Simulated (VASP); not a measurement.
# Li3Ca (Fm-3m) in VASP: settings compared

The runs below take Li3Ca through single point, relaxation of cell and atoms, with LDA, r2SCAN.

Everything below comes from runs of VASP 6.6.1. Logs are shortened: lines on timing, memory, paths and dates and some standing lists are left out, and cuts for length are marked.

## 1. The cell of the first run

It takes space group Fm-3m (No. 225, cubic). The conventional cell has a = 7.310 Å, b = 7.310 Å, c = 7.310 Å, α = 90.00°, β = 90.00°, γ = 90.00°. Within 4.2 Å of Li (site symmetry -43m) lie 10 Li at 3.17 to 3.65 Å and 4 Ca at 3.17 Å. Within 4.2 Å of Li (site symmetry m-3m) lie 8 Li at 3.17 Å and 6 Ca at 3.65 Å. Ca (site symmetry m-3m) has 14 Li at 3.17 to 3.65 Å within 4.2 Å.

## 2. Single point, LDA

INCAR reads:

```
SYSTEM = Li3Ca
ALGO = Normal ; EDIFF = 1E-7
ENCUT = 520 ; GGA = CA
ISIF = 2 ; ISMEAR = -1
LASPH = .TRUE. ; LCHARG = .FALSE.
LREAL = .FALSE. ; LWAVE = .FALSE.
NBANDS = 18 ; NELM = 60
PREC = Accurate ; SIGMA = 0.1
```

KPOINTS reads:

```
k-points
0
G
  5 5 5
  0 0 0
```

POSCAR reads:

```
Li3Ca
1.0
    0.0000000000      3.6549897758      3.6549897758
    3.6549897758      0.0000000000      3.6549897758
    3.6549897758      3.6549897758      0.0000000000
Li Ca
3 1
Direct
    0.7500000000      0.7500000000      0.7500000000
    0.2500000000      0.2500000000      0.2500000000
    0.0000000000      0.0000000000      0.0000000000
    0.5000000000      0.5000000000      0.5000000000
```

Potentials or basis: VASP PAW LDA potentials, release 64 (Li_sv, Ca_sv).

Launch:

```bash
$ cat potpaw_LDA.64/Li_sv/POTCAR potpaw_LDA.64/Ca_sv/POTCAR > POTCAR
$ mpirun -np 1 vasp_std > vasp.out
```

OUTCAR:

```text
SYSTEM = Li3Ca
   EDIFF = 1E-7
   ENCUT = 520
   GGA = CA
   ISIF = 2
   ISMEAR = -1
   LASPH = .TRUE.
   LREAL = .FALSE.
   NELM = 60
   PREC = Accurate

 ion  position               nearest neighbor table
   1  0.750  0.750  0.750-
   2  0.250  0.250  0.250-
   3  0.000  0.000  0.000-
   4  0.500  0.500  0.500-

  LATTYP: Found a face centered cubic cell.
 ALAT       =     7.3099795516

  Lattice vectors:

 A1 = (   0.0000000000,   3.6549897758,   3.6549897758)
 A2 = (   3.6549897758,   0.0000000000,   3.6549897758)
 A3 = (   3.6549897758,   3.6549897758,   0.0000000000)

Analysis of symmetry for initial positions (statically):
=====================================================================
 Subroutine PRICEL returns:
 Original cell was already a primitive cell.

 Routine SETGRP: Setting up the symmetry group for a
 face centered cubic supercell.

 Subroutine GETGRP returns: Found 48 space group operations
 (whereof 48 operations were pure point group operations)
 out of a pool of 48 trial point group operations.

The static configuration has the point symmetry O_h .

Analysis of symmetry for dynamics (positions and initial velocities):
=====================================================================
 Subroutine PRICEL returns:
 Original cell was already a primitive cell.

 Routine SETGRP: Setting up the symmetry group for a
 face centered cubic supercell.

 Subroutine GETGRP returns: Found 48 space group operations
 (whereof 48 operations were pure point group operations)
 out of a pool of 48 trial point group operations.

The dynamic configuration has the point symmetry O_h .

 Subroutine INISYM returns: Found 48 space group operations
 (whereof 48 operations are pure point group operations),
 and found     1 'primitive' translations

----------------------------------------------------------------------------------------

                                     Primitive cell

  volume of cell :      97.6537

  direct lattice vectors                    reciprocal lattice vectors
     0.000000000  3.654989776  3.654989776    -0.136799288  0.136799288  0.136799288
     3.654989776  0.000000000  3.654989776     0.136799288 -0.136799288  0.136799288
     3.654989776  3.654989776  0.000000000     0.136799288  0.136799288 -0.136799288

  length of vectors
     5.168936111  5.168936111  5.168936111     0.236943318  0.236943318  0.236943318

  position of ions in fractional coordinates (direct lattice)
     0.750000000  0.750000000  0.750000000
     0.250000000  0.250000000  0.250000000
     0.000000000  0.000000000  0.000000000
     0.500000000  0.500000000  0.500000000

  ion indices of the primitive-cell ions
   primitive index   ion index
                 1           1
                 2           2
                 3           3
                 4           4

----------------------------------------------------------------------------------------

 KPOINTS: k-points

Automatic generation of k-mesh.
 Grid dimensions read from file:
 generate k-points for:    5    5    5

 Generating k-lattice:

  Cartesian coordinates                     Fractional coordinates (reciprocal lattice)
    -0.027359858  0.027359858  0.027359858     0.200000000  0.000000000  0.000000000
     0.027359858 -0.027359858  0.027359858     0.000000000  0.200000000  0.000000000
     0.027359858  0.027359858 -0.027359858     0.000000000  0.000000000  0.200000000

  Length of vectors
     0.047388664  0.047388664  0.047388664

  Shift w.r.t. Gamma in fractional coordinates (k-lattice)
     0.000000000  0.000000000  0.000000000

 Subroutine IBZKPT returns following result:
 ===========================================

 Found     10 irreducible k-points:

 Following reciprocal coordinates:
            Coordinates               Weight
  0.000000  0.000000  0.000000      1.000000
  0.200000  0.000000  0.000000      8.000000
  0.400000  0.000000  0.000000      8.000000
  0.200000  0.200000  0.000000      6.000000
  0.400000  0.200000  0.000000     24.000000
 -0.400000  0.200000  0.000000     24.000000
 -0.200000  0.200000  0.000000     12.000000
  0.400000  0.400000  0.000000      6.000000
 -0.400000  0.400000  0.000000     12.000000
 -0.400000  0.400000  0.200000     24.000000
   k-points           NKPTS =     10   k-points in BZ     NKDIM =     10   number of bands    NBANDS=     18
   number of dos      NEDOS =    301   number of ions     NIONS =      4
   total plane-waves  NPLWV =  64000
   dimension x,y,z NGX =    40 NGY =   40 NGZ =   40
   dimension x,y,z NGXF=    80 NGYF=   80 NGZF=   80
   ions per type =               3   1
   NGX,Y,Z   is equivalent  to a cutoff of  12.87, 12.87, 12.87 a.u.
   NGXF,Y,Z  is equivalent  to a cutoff of  25.73, 25.73, 25.73 a.u.
 SYSTEM =  Li3Ca
   PREC   = accura    normal or accurate (medium, high low for compatibility)
   ISTART =      0    job   : 0-new  1-cont  2-samecut
   ICHARG =      2    charge: 1-file 2-atom 10-const
   ISPIN  =      1    spin polarized calculation?
   LNONCOLLINEAR =      F non collinear calculations
   LSORBIT =      F    spin-orbit coupling
   LASPH  =      T    aspherical Exc in radial PAW
   ENCUT  =  520.0 eV  38.22 Ry    6.18 a.u.   9.61  9.61  9.61*2*pi/ulx,y,z
   NELM   =     60;   NELMIN=  2; NELMDL= -5     # of ELM steps
   EDIFF  = 0.1E-06   stopping-criterion for ELM
   LREAL  =      F    real-space projection
   EDIFFG = 0.1E-05   stopping-criterion for IOM
   NSW    =      0    number of steps for IOM
   IBRION =     -1    ionic relax: 0-MD 1-quasi-New 2-CG
   NFREE  =      0    steps in history (QN), initial steepest desc. (CG)
   ISIF   =      2    stress and relaxation
   ISYM   =      2    0-nonsym 1-usesym 2-fastsym
   POTIM  = 0.5000    time-step for ionic-motion
   TEBEG  =    0.0;   TEEND  =   0.0 temperature during run
   PSTRESS=    0.0 pullay stress
   NELECT =      19.0000    total number of electrons
   NUPDOWN=      -1.0000    fix difference up-down
   EMIN   =  10.00;   EMAX   =-10.00  energy-range for DOS
   EFERMI =   0.00;   METHOD = LEGACY
   ISMEAR =    -1;   SIGMA  =   0.10  broadening in eV -4-tet -1-fermi 0-gaus
   EFERMI_NEDOS =   21; number of points for ismear=-14 and -15
   IALGO  =     38    algorithm
   IMIX   =      4    mixing-type and parameters
     AMIX     =   0.40;   BMIX     =  1.00
     AMIX_MAG =   1.60;   BMIX_MAG =  1.00
  volume/ion in A,a.u.               =      24.41       164.75
  Fermi-wavevector in a.u.,A,eV,Ry     =   0.948629  1.792649 12.243849  0.899898
  Thomas-Fermi vector in A             =   2.076836
   LORBIT       =      0    0 simple, 1 ext, 2 COOP (PROOUT), +10 PAW based schemes
   GGA     = CA    functional components
   LHFCALC =     F    Hartree Fock is set to
   AEXX    =    0.0000 exact exchange contribution
   IVDW    =     0    specifies the selected vdW correction
   LEPSILON=     F    determine dielectric tensor
   LRPA    =     F    only Hartree local field effects (RPA)
 non-spin polarized calculation
  energy-cutoff  :      520.00
  volume of cell :       97.65
 maximum number of plane-waves:      2685
 NGX is ok and might be reduce to    40
   NGX = 19   NGY = 19   NGZ = 19

 number of electron      19.0000007 magnetization

 Free energy of the ion-electron system (eV)
  ---------------------------------------------------
  ext. energy  EPLUGINS =         0.00000000
  ---------------------------------------------------
  free energy    TOTEN  =        -8.19146662 eV

  energy without entropy =       -8.10345525  energy(sigma->0) =       -8.14746093

 E-fermi :   1.2118     XC(G=0):  -7.6314

 val. band max:        1.1865933842   @ k =  -0.4000   0.2000   0.0000
 cond. band min:       1.3511796717   @ k =   0.2000   0.0000   0.0000
 fundamental gap:      0.1645862875
 Fermi energy:         1.2117758245

 k-point     1 :       0.0000    0.0000    0.0000
  band No.  band energies     occupation
      1     -44.3938      2.00000
      2     -44.3911      2.00000
      3     -44.1193      2.00000
      4     -40.2380      2.00000
      5     -21.5332      2.00000
      6     -21.5332      2.00000
[... 10 lines left out ...]
     17       6.6205      0.00000
     18       6.6205      0.00000

 k-point     2 :       0.2000    0.0000    0.0000
  band No.  band energies     occupation
      1     -44.3934      2.00000
      2     -44.3913      2.00000
      3     -44.1192      2.00000
      4     -40.2380      2.00000
      5     -21.5353      2.00000
      6     -21.5336      2.00000
[... 10 lines left out ...]
     17       6.0215      0.00000
     18       6.1204      0.00000

 k-point     3 :       0.4000    0.0000    0.0000
  band No.  band energies     occupation
      1     -44.3927      2.00000
      2     -44.3919      2.00000
      3     -44.1193      2.00000
      4     -40.2380      2.00000
      5     -21.5387      2.00000
      6     -21.5342      2.00000
[... 10 lines left out ...]
     17       6.0862      0.00000
     18       6.5765      0.00000

 k-point     4 :       0.2000    0.2000    0.0000
  band No.  band energies     occupation
      1     -44.3933      2.00000
      2     -44.3913      2.00000
      3     -44.1192      2.00000
      4     -40.2380      2.00000
      5     -21.5351      2.00000
      6     -21.5342      2.00000
[... 81 lines left out ...]
      4     -40.2379      2.00000
      5     -21.5383      2.00000
      6     -21.5358      2.00000
[... 10 lines left out ...]
     17       6.4160      0.00000
     18       7.5071      0.00000

 k-point     9 :      -0.4000    0.4000    0.0000
  band No.  band energies     occupation
      1     -44.3925      2.00000
      2     -44.3920      2.00000
      3     -44.1193      2.00000
      4     -40.2379      2.00000
      5     -21.5383      2.00000
      6     -21.5368      2.00000
[... 10 lines left out ...]
     17       6.6401      0.00000
     18       7.4260      0.00000

 k-point    10 :      -0.4000    0.4000    0.2000
  band No.  band energies     occupation
      1     -44.3925      2.00000
      2     -44.3921      2.00000
      3     -44.1193      2.00000
      4     -40.2379      2.00000
      5     -21.5379      2.00000
      6     -21.5367      2.00000
[... 10 lines left out ...]
     17       6.8751      0.00000
     18       7.2028      0.00000

------------------------ aborting loop because EDIFF is reached ----------------------------------------

  FORCE on cell =-STRESS in cart. coord.  units (eV):
  Direction    XX          YY          ZZ          XY          YZ          ZX
  --------------------------------------------------------------------------------------
  -------------------------------------------------------------------------------------
  Total       -0.0359786     -0.0359786     -0.0359786      0.0000000      0.0000000      0.0000000
  in kB       -0.5902912     -0.5902912     -0.5902912      0.0000000      0.0000000      0.0000000
  external PRESSURE =      -0.5902912 kB  Pullay stress =       0.0000000 kB

 VOLUME and BASIS-vectors are now :
 -----------------------------------------------------------------------------
  energy-cutoff  :      520.00
  volume of cell :       97.65
      direct lattice vectors                 reciprocal lattice vectors
     0.000000000  3.654989776  3.654989776    -0.136799288  0.136799288  0.136799288
     3.654989776  0.000000000  3.654989776     0.136799288 -0.136799288  0.136799288
     3.654989776  3.654989776  0.000000000     0.136799288  0.136799288 -0.136799288

 POSITION                                       TOTAL-FORCE (eV/Angst)
 -----------------------------------------------------------------------------------
      5.48248      5.48248      5.48248         0.000000     -0.000000      0.000000
      1.82749      1.82749      1.82749        -0.000000      0.000000     -0.000000
      0.00000      0.00000      0.00000         0.000000      0.000000     -0.000000
      3.65499      3.65499      3.65499         0.000000      0.000000     -0.000000
 -----------------------------------------------------------------------------------
    total drift:                               -0.000000     -0.000000      0.000000

  FREE ENERGIE OF THE ION-ELECTRON SYSTEM (eV)
  ---------------------------------------------------
  free  energy   TOTEN  =        -8.1914666176 eV

  energy  without entropy=       -8.1034552455  energy(sigma->0) =       -8.14746093
```

Run time: 21 s. Hardware: 1 thread of Intel Xeon 8259CL, shared host; peak memory 0.19 GiB.

Results:

| Item | Value |
| --- | --- |
| Free energy | -8.1915 eV |
| Band gap on the k mesh | zero (an odd number of electrons rules out a gap without spin polarisation) |

Caveat: the cutoff is under 1.25 times the usual one of these potentials, so pressure, stress and relaxed cells hold a basis-set (Pulay) error.

(Continued in part 2 of 2.)
